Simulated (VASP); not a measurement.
# SrTl (P4mm) in VASP: notebook

The runs below take SrTl through single point, with PBEsol.

Program: VASP 6.6.1. These are calculated values, not measurements. Logs are shortened: lines on timing, memory, paths and dates and some standing lists are left out, and cuts for length are marked.

## Step 1: The cell of the first run

The structure is tetragonal, space group P4mm (No. 99). Conventional cell: a = 4.032 Å, b = 4.032 Å, c = 4.032 Å, α = 90.00°, β = 90.00°, γ = 90.00°. Sr (site symmetry 4mm) has 8 Tl at 3.46 to 3.53 Å and 6 Sr at 4.03 Å within 4.5 Å. Within 4.5 Å of Tl (site symmetry 4mm) lie 8 Sr at 3.46 to 3.53 Å and 6 Tl at 4.03 Å.

## Step 2: Single point, PBEsol

INCAR reads:

```
SYSTEM = SrTl
  PREC = Accurate
  ENCUT = 520
  EDIFF = 1E-6
  ISMEAR = 0
  SIGMA = 0.15
  LREAL = .FALSE.
  LASPH = .TRUE.
  NELM = 80
  ALGO = Fast
  ISIF = 2
  LWAVE = .FALSE.
  LCHARG = .FALSE.
  GGA = PS
  NBANDS = 18
```

KPOINTS reads:

```
Automatic mesh
0
G
  12 12 12
  0 0 0
```

POSCAR reads:

```
SrTl
1.0
    4.0320000000      0.0000000000      0.0000000000
    0.0000000000      4.0320000000      0.0000000000
    0.0000000000      0.0000000000      4.0320000000
Sr Tl
1 1
Direct
   -0.0155009921      0.0000000000      0.0000000000
    0.5000000000      0.5000000000      0.5000000000
```

Potentials or basis: VASP PAW PBE potentials, release 64 (Sr_sv, Tl_d).

On the command line:

```sh
cat potpaw_PBE.64/Sr_sv/POTCAR potpaw_PBE.64/Tl_d/POTCAR > POTCAR
mpirun -np 1 vasp_std > vasp.out
```

OUTCAR:

```text
SYSTEM = SrTl
   PREC = Accurate
   ENCUT = 520
   EDIFF = 1E-6
   ISMEAR = 0
   LREAL = .FALSE.
   LASPH = .TRUE.
   NELM = 80
   ISIF = 2
   GGA = PS

 ion  position               nearest neighbor table
   1  0.984  0.000  0.000-   2 3.46   2 3.46   2 3.46   2 3.46   2 3.53   2 3.53   2 3.53   2 3.53

   2  0.500  0.500  0.500-   1 3.46   1 3.46   1 3.46   1 3.46   1 3.53   1 3.53   1 3.53   1 3.53

  LATTYP: Found a simple cubic cell.
 ALAT       =     4.0320000000

  Lattice vectors:

 A1 = (   4.0320000000,   0.0000000000,   0.0000000000)
 A2 = (   0.0000000000,   4.0320000000,   0.0000000000)
 A3 = (   0.0000000000,   0.0000000000,   4.0320000000)

Analysis of symmetry for initial positions (statically):
=====================================================================
 Subroutine PRICEL returns:
 Original cell was already a primitive cell.

 Routine SETGRP: Setting up the symmetry group for a
 simple cubic supercell.

 Subroutine GETGRP returns: Found  8 space group operations
 (whereof  8 operations were pure point group operations)
 out of a pool of 48 trial point group operations.

The static configuration has the point symmetry C_4v.

Analysis of symmetry for dynamics (positions and initial velocities):
=====================================================================
 Subroutine PRICEL returns:
 Original cell was already a primitive cell.

 Routine SETGRP: Setting up the symmetry group for a
 simple cubic supercell.

 Subroutine GETGRP returns: Found  8 space group operations
 (whereof  8 operations were pure point group operations)
 out of a pool of 48 trial point group operations.

The dynamic configuration has the point symmetry C_4v.

 Subroutine INISYM returns: Found  8 space group operations
 (whereof  8 operations are pure point group operations),
 and found     1 'primitive' translations

----------------------------------------------------------------------------------------

                                     Primitive cell

  volume of cell :      65.5483

  direct lattice vectors                    reciprocal lattice vectors
     4.032000000  0.000000000  0.000000000     0.248015873  0.000000000  0.000000000
     0.000000000  4.032000000  0.000000000     0.000000000  0.248015873  0.000000000
     0.000000000  0.000000000  4.032000000     0.000000000  0.000000000  0.248015873

  length of vectors
     4.032000000  4.032000000  4.032000000     0.248015873  0.248015873  0.248015873

  position of ions in fractional coordinates (direct lattice)
     0.984499008  0.000000000  0.000000000
     0.500000000  0.500000000  0.500000000

  ion indices of the primitive-cell ions
   primitive index   ion index
                 1           1
                 2           2

----------------------------------------------------------------------------------------

 KPOINTS: Automatic mesh

Automatic generation of k-mesh.
 Grid dimensions read from file:
 generate k-points for:   12   12   12

 Generating k-lattice:

  Cartesian coordinates                     Fractional coordinates (reciprocal lattice)
     0.020667989  0.000000000  0.000000000     0.083333333  0.000000000  0.000000000
     0.000000000  0.020667989  0.000000000     0.000000000  0.083333333  0.000000000
     0.000000000  0.000000000  0.020667989     0.000000000  0.000000000  0.083333333

  Length of vectors
     0.020667989  0.020667989  0.020667989

  Shift w.r.t. Gamma in fractional coordinates (k-lattice)
     0.000000000  0.000000000  0.000000000

 Subroutine IBZKPT returns following result:
 ===========================================

 Found    196 irreducible k-points:

 Following reciprocal coordinates:
            Coordinates               Weight
  0.000000  0.000000  0.000000      1.000000
  0.083333  0.000000  0.000000      2.000000
  0.000000  0.083333  0.000000      4.000000
  0.166667  0.000000  0.000000      2.000000
  0.000000  0.166667  0.000000      4.000000
  0.250000  0.000000  0.000000      2.000000
[... 16 lines left out ...]
  0.000000  0.333333  0.083333      8.000000
  0.083333  0.000000  0.333333      8.000000
 [... further k-points ...]
   k-points           NKPTS =    196   k-points in BZ     NKDIM =    196   number of bands    NBANDS=     18
   number of dos      NEDOS =    301   number of ions     NIONS =      2
   total plane-waves  NPLWV =  27000
   dimension x,y,z NGX =    30 NGY =   30 NGZ =   30
   dimension x,y,z NGXF=    60 NGYF=   60 NGZF=   60
   ions per type =               1   1
   NGX,Y,Z   is equivalent  to a cutoff of  12.37, 12.37, 12.37 a.u.
   NGXF,Y,Z  is equivalent  to a cutoff of  24.74, 24.74, 24.74 a.u.
 SYSTEM =  SrTl
   PREC   = accura    normal or accurate (medium, high low for compatibility)
   ISTART =      0    job   : 0-new  1-cont  2-samecut
   ICHARG =      2    charge: 1-file 2-atom 10-const
   ISPIN  =      1    spin polarized calculation?
   LNONCOLLINEAR =      F non collinear calculations
   LSORBIT =      F    spin-orbit coupling
   LASPH  =      T    aspherical Exc in radial PAW
   ENCUT  =  520.0 eV  38.22 Ry    6.18 a.u.   7.50  7.50  7.50*2*pi/ulx,y,z
   NELM   =     80;   NELMIN=  2; NELMDL= -5     # of ELM steps
   EDIFF  = 0.1E-05   stopping-criterion for ELM
   LREAL  =      F    real-space projection
[... 7 lines left out ...]
   TEBEG  =    0.0;   TEEND  =   0.0 temperature during run
   PSTRESS=    0.0 pullay stress
   NELECT =      23.0000    total number of electrons
   NUPDOWN=      -1.0000    fix difference up-down
   EMIN   =  10.00;   EMAX   =-10.00  energy-range for DOS
   EFERMI =   0.00;   METHOD = LEGACY
   ISMEAR =     0;   SIGMA  =   0.15  broadening in eV -4-tet -1-fermi 0-gaus
   EFERMI_NEDOS =   21; number of points for ismear=-14 and -15
   IALGO  =     68    algorithm
   IMIX   =      4    mixing-type and parameters
     AMIX     =   0.40;   BMIX     =  1.00
     AMIX_MAG =   1.60;   BMIX_MAG =  1.00
  volume/ion in A,a.u.               =      32.77       221.17
  Fermi-wavevector in a.u.,A,eV,Ry     =   1.154685  2.182039 18.140618  1.333298
  Thomas-Fermi vector in A             =   2.291320
   LORBIT       =      0    0 simple, 1 ext, 2 COOP (PROOUT), +10 PAW based schemes
   GGA     = PS    functional components
   LHFCALC =     F    Hartree Fock is set to
   AEXX    =    0.0000 exact exchange contribution
   IVDW    =     0    specifies the selected vdW correction
   LEPSILON=     F    determine dielectric tensor
   LRPA    =     F    only Hartree local field effects (RPA)
 non-spin polarized calculation
 RMM-DIIS sequential band-by-band and
 Gauss-broadening in eV      SIGMA  =   0.15
  energy-cutoff  :      520.00
  volume of cell :       65.55
 maximum number of plane-waves:      1791
 NGX is ok and might be reduce to    30
   NGX = 15   NGY = 15   NGZ = 15

 number of electron      23.0000007 magnetization

 Free energy of the ion-electron system (eV)
  ---------------------------------------------------
  ext. energy  EPLUGINS =         0.00000000
  ---------------------------------------------------
  free energy    TOTEN  =        -5.41203199 eV

  energy without entropy =       -5.39500358  energy(sigma->0) =       -5.40351778

 E-fermi :   4.3206     XC(G=0):  -9.4510

 val. band max:        4.3196214022   @ k =   0.3333   0.3333   0.3333
 cond. band min:       4.3503692098   @ k =   0.1667   0.4167   0.2500
 fundamental gap:      0.0307478076
 Fermi energy:         4.3206220950

 k-point     1 :       0.0000    0.0000    0.0000
  band No.  band energies     occupation
      1     -31.3983      2.00000
      2     -13.3692      2.00000
      3     -13.3692      2.00000
      4     -13.3691      2.00000
      5      -7.1086      2.00000
      6      -7.1079      2.00000
[... 10 lines left out ...]
     17       9.4079      0.00000
     18       9.4086      0.00000

 k-point     2 :       0.0833    0.0000    0.0000
  band No.  band energies     occupation
      1     -31.3975      2.00000
      2     -13.3853      2.00000
      3     -13.3683      2.00000
      4     -13.3683      2.00000
      5      -7.1074      2.00000
      6      -7.0972      2.00000
[... 10 lines left out ...]
     17       9.4058      0.00000
     18       9.5800      0.00000

 k-point     3 :       0.0000    0.0833    0.0000
  band No.  band energies     occupation
      1     -31.3975      2.00000
      2     -13.3854      2.00000
      3     -13.3683      2.00000
      4     -13.3681      2.00000
      5      -7.1069      2.00000
      6      -7.0977      2.00000
[... 10 lines left out ...]
     17       9.4067      0.00000
     18       9.5852      0.00000

 k-point     4 :       0.1667    0.0000    0.0000
  band No.  band energies     occupation
      1     -31.3954      2.00000
      2     -13.4291      2.00000
      3     -13.3658      2.00000
      4     -13.3658      2.00000
      5      -7.1042      2.00000
      6      -7.0680      2.00000
[... 375 lines left out ...]
      4     -13.3575      2.00000
      5      -7.0883      2.00000
      6      -7.0110      2.00000
[... 10 lines left out ...]
     17      10.4454      0.00000
     18      11.4332      0.00000

 k-point    23 :       0.0000    0.3333    0.0833
  band No.  band energies     occupation
      1     -31.3889      2.00000
      2     -13.5435      2.00000
      3     -13.3732      2.00000
      4     -13.3573      2.00000
      5      -7.0880      2.00000
      6      -7.0116      2.00000
[... 10 lines left out ...]
     17      10.4490      0.00000
     18      11.3993      0.00000

 k-point    24 :       0.0833    0.0000    0.3333
  band No.  band energies     occupation
      1     -31.3889      2.00000
      2     -13.5435      2.00000
      3     -13.3729      2.00000
      4     -13.3575      2.00000
      5      -7.0880      2.00000
      6      -7.0112      2.00000
[... 10 lines left out ...]
     17      10.4410      0.00000
     18      11.4346      0.00000

 [... further k-points ...]

------------------------ aborting loop because EDIFF is reached ----------------------------------------

  FORCE on cell =-STRESS in cart. coord.  units (eV):
  Direction    XX          YY          ZZ          XY          YZ          ZX
  --------------------------------------------------------------------------------------
  -------------------------------------------------------------------------------------
  Total       -0.1161060     -0.1048684     -0.1048684      0.0000000      0.0000000      0.0000000
  in kB       -2.8379436     -2.5632666     -2.5632666      0.0000000      0.0000000      0.0000000
  external PRESSURE =      -2.6548256 kB  Pullay stress =       0.0000000 kB

 VOLUME and BASIS-vectors are now :
 -----------------------------------------------------------------------------
  energy-cutoff  :      520.00
  volume of cell :       65.55
      direct lattice vectors                 reciprocal lattice vectors
     4.032000000  0.000000000  0.000000000     0.248015873  0.000000000  0.000000000
     0.000000000  4.032000000  0.000000000     0.000000000  0.248015873  0.000000000
     0.000000000  0.000000000  4.032000000     0.000000000  0.000000000  0.248015873

 POSITION                                       TOTAL-FORCE (eV/Angst)
 -----------------------------------------------------------------------------------
      3.96950      0.00000      0.00000         0.119961     -0.000000      0.000000
      2.01600      2.01600      2.01600        -0.119961      0.000000     -0.000000
 -----------------------------------------------------------------------------------
    total drift:                               -0.000331      0.000000      0.000000

  FREE ENERGIE OF THE ION-ELECTRON SYSTEM (eV)
  ---------------------------------------------------
  free  energy   TOTEN  =        -5.4120319861 eV

  energy  without entropy=       -5.3950035839  energy(sigma->0) =       -5.40351778
```

Run time: 99 s. Hardware: 1 thread of Intel Xeon 6975P-C (Granite Rapids), shared host; peak memory 0.36 GiB.

Results:

| Property | Result |
| --- | --- |
| Free energy | -5.4120 eV |
| Pressure | -0.3 GPa |
| Largest force | 0.120 eV/Å |
| Band gap on the k mesh | zero (an odd number of electrons rules out a gap without spin polarisation) |

Forces in eV/Å, atoms in the order of the input:
```
Sr   0.120  0.000  0.000
Tl  -0.120  0.000  0.000
```

Levels at points of the mesh, in eV from the Fermi level:
| k point | band 10 | band 11 | band 12 | band 13 | band 14 | band 15 |
| --- | --- | --- | --- | --- | --- | --- |
| (0.00, 0.00, 0.00) | -7.91 | 1.20 | 1.22 | 2.88 | 2.88 | 2.91 |
| (0.50, 0.00, 0.00) | -6.39 | -3.00 | 1.59 | 1.61 | 1.61 | 5.07 |
| (0.00, 0.50, 0.00) | -6.39 | -3.00 | 1.59 | 1.61 | 1.61 | 5.08 |
| (0.50, 0.50, 0.00) | -5.98 | -0.84 | -0.83 | 0.94 | 3.69 | 3.72 |
| (0.00, 0.50, 0.50) | -5.98 | -0.83 | -0.83 | 0.94 | 3.72 | 3.72 |
| (0.50, 0.50, 0.50) | -4.71 | -1.46 | -1.46 | -1.45 | 4.35 | 4.35 |

Caveat: the cell differs from its parent crystal (all Sr atoms moved +0.062 Å, as atom 1 towards its neighbour atom 1 (Sr) at 4.032 Å); the PAW data sets were made with another functional, which shifts forces and pressure a little; spin-orbit coupling is left out, which moves the levels of the heavy elements.

## Step 3: Single point, PBEsol

INCAR reads:

```
SYSTEM = SrTl
PREC = Accurate
ENCUT = 520
EDIFF = 1E-6
ISMEAR = 0
SIGMA = 0.15
LREAL = .False.
LASPH = .True.
NELM = 60
ALGO = Fast
ISIF = 2
LWAVE = .False.
LCHARG = .True.
GGA = PS
LELF = .True.
LVHAR = .True.
NBANDS = 18
```

KPOINTS reads:

```
regular mesh
0
Gamma
  12 12 12
  0 0 0
```

POSCAR, as its differences from that of step 2:

```diff
@@ -8,3 +8,3 @@
 Direct
-   -0.0155009921      0.0000000000      0.0000000000
+   -0.0310019841      0.0000000000      0.0000000000
     0.5000000000      0.5000000000      0.5000000000
```

Potentials or basis: VASP PAW PBE potentials, release 64 (Sr_sv, Tl_d).

On the command line:

```sh
cat potpaw_PBE.64/Sr_sv/POTCAR potpaw_PBE.64/Tl_d/POTCAR > POTCAR
mpirun -np 1 vasp_std > vasp.out
```

Wall time 2.6 min (1 thread of Oxide Virtual Turin-like, shared host); peak memory 0.32 GiB.

The run converged. Its results:

```
Free energy            : -5.4008 eV
Pressure               : -0.2 GPa
Largest force          : 0.240 eV/Å
Band gap on the k mesh : zero (an odd number of electrons rules out a gap without spin polarisation)
```

Forces on the atoms (eV/Å):
```
Sr   0.240  0.000  0.000
Tl  -0.240  0.000  0.000
```

Stress tensor (GPa, compression positive):
```
-0.26  0.00  0.00
 0.00 -0.15  0.00
 0.00  0.00 -0.15
```

Levels at points of the mesh, in eV from the Fermi level:
| k point | band 8 | band 9 | band 10 | band 11 | band 12 | band 13 | band 14 | band 15 | band 16 | band 17 |
| --- | --- | --- | --- | --- | --- | --- | --- | --- | --- | --- |
| (0.00, 0.00, 0.00) | -11.31 | -11.31 | -7.91 | 1.16 | 1.22 | 2.87 | 2.87 | 2.98 | 4.38 | 5.09 |
| (0.50, 0.00, 0.00) | -11.31 | -11.27 | -6.40 | -2.99 | 1.59 | 1.61 | 1.61 | 5.07 | 5.96 | 6.29 |
| (0.00, 0.50, 0.00) | -11.30 | -11.27 | -6.39 | -3.00 | 1.60 | 1.60 | 1.64 | 5.09 | 5.95 | 6.24 |
| (0.50, 0.50, 0.00) | -11.36 | -11.18 | -5.98 | -0.84 | -0.84 | 0.95 | 3.63 | 3.72 | 4.61 | 4.87 |
| (0.00, 0.50, 0.50) | -11.35 | -11.18 | -5.99 | -0.83 | -0.83 | 0.94 | 3.71 | 3.71 | 4.41 | 5.00 |
| (0.50, 0.50, 0.50) | -11.18 | -11.18 | -4.72 | -1.45 | -1.45 | -1.44 | 4.33 | 4.33 | 4.36 | 6.43 |

Caveat: the cell differs from its parent crystal (all Sr atoms moved +0.125 Å, as atom 1 towards its neighbour atom 1 (Sr) at 4.032 Å); the PAW data sets were made with another functional, which shifts forces and pressure a little; spin-orbit coupling is left out, which moves the levels of the heavy elements.

The gap in the log of VASP goes by the Fermi energy; the results here count the filled bands.